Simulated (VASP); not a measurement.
# Mg: pressure against volume scale, fitted and tested on a withheld row

System: Mg, 4 Mg in the cell, space group P6_3/mmc. From the study “Mg: structure and properties in VASP”.

Method: vdW-DF-cx; plane waves and PAW (Mg) (VASP 6.6.1). Settings shared by all rows: PAW datasets (Mg), PAW release PBE 64, 7×7×2 k-mesh, ENCUT 400 eV, ISMEAR -1, SIGMA 0.05 eV. The k-sampling is coarse for a metal, so the Fermi level, pressures and the shape of the cell carry errors. Modes at Γ alone can't show that the crystal is stable at other wave vectors. All values are for a static lattice at zero temperature.

Results; the value marked ? is withheld:

```tsv
volume scale	pressure (GPa)
0.94	2.548
0.96	1.622
0.98	0.783
1	0.023
1.02	?
1.04	-1.287
1.06	-1.852
```

Choose a law, fit it, and give the withheld pressure (volume scale = 1.02).

**Law.** The bulk modulus is B = −dP/d ln V, and it changes with volume, so the pressure is fitted as a parabola in u = ln(V/1). In symbols, P = c0 + c1 u + c2 u², with pressure in GPa.

**Fit.** Least squares on 6 rows gives c0 = 0.021858, c1 = -36.3167 and c2 = 72.2569.

```tsv
volume scale	u	computed	fit	computed − fit
0.94	-0.061875	2.548	2.5456	0.0024
0.96	-0.040822	1.622	1.6248	-0.0028
0.98	-0.020203	0.783	0.7850	-0.0020
1	0	0.023	0.0219	0.0011
1.04	0.039221	-1.287	-1.2914	0.0044
1.06	0.058269	-1.852	-1.8489	-0.0031
```

At V = 1, where u = 0, the slope gives B = −dP/d ln V = 36.3 GPa. The fit crosses zero pressure at u = 6.0e-4, V = 1.001.

Shape and fractional positions are held, so this modulus can lie above that of a cell free to relax.

**Prediction.** At volume scale = 1.02, u = 0.019803, so the law predicts -0.6690 GPa. The computed value is -0.665 GPa, 0.0040 above the prediction (0.6 % of it). The row lies between fitted rows, so this is an interpolation. The miss is 1.4 times the rms residual of the fit, 0.0028.

Measured cost of this study's runs, whether or not they are used above (VASP, SCF, vdW-DF-cx, Mg, 4 atoms, k-mesh 7×7×2, cutoff 400 eV): 6 runs, 21 to 37 s each, on 2 MPI ranks of Intel Xeon Platinum 8488C (Sapphire Rapids), shared host.

[Lines on the potential files, build, host, timing and source positions are cut from VASP's logs without a mark.]

[Logs are printed without paths, hosts, clocks, repeated set-up lines and the standing remarks that a program may print on its own settings, such as how far it seeks lower states.]

[Hosts, paths, dates, database ids (printed as entryN), source tags and the programs' standing remarks are cut or masked in the printed files.]

[A measured line is paired with the nearest computed mode of its activity, which favours agreement.]

[In band tables of VASP the shares of atoms and orbitals are scaled to a sum of 1 inside the atoms' spheres.]
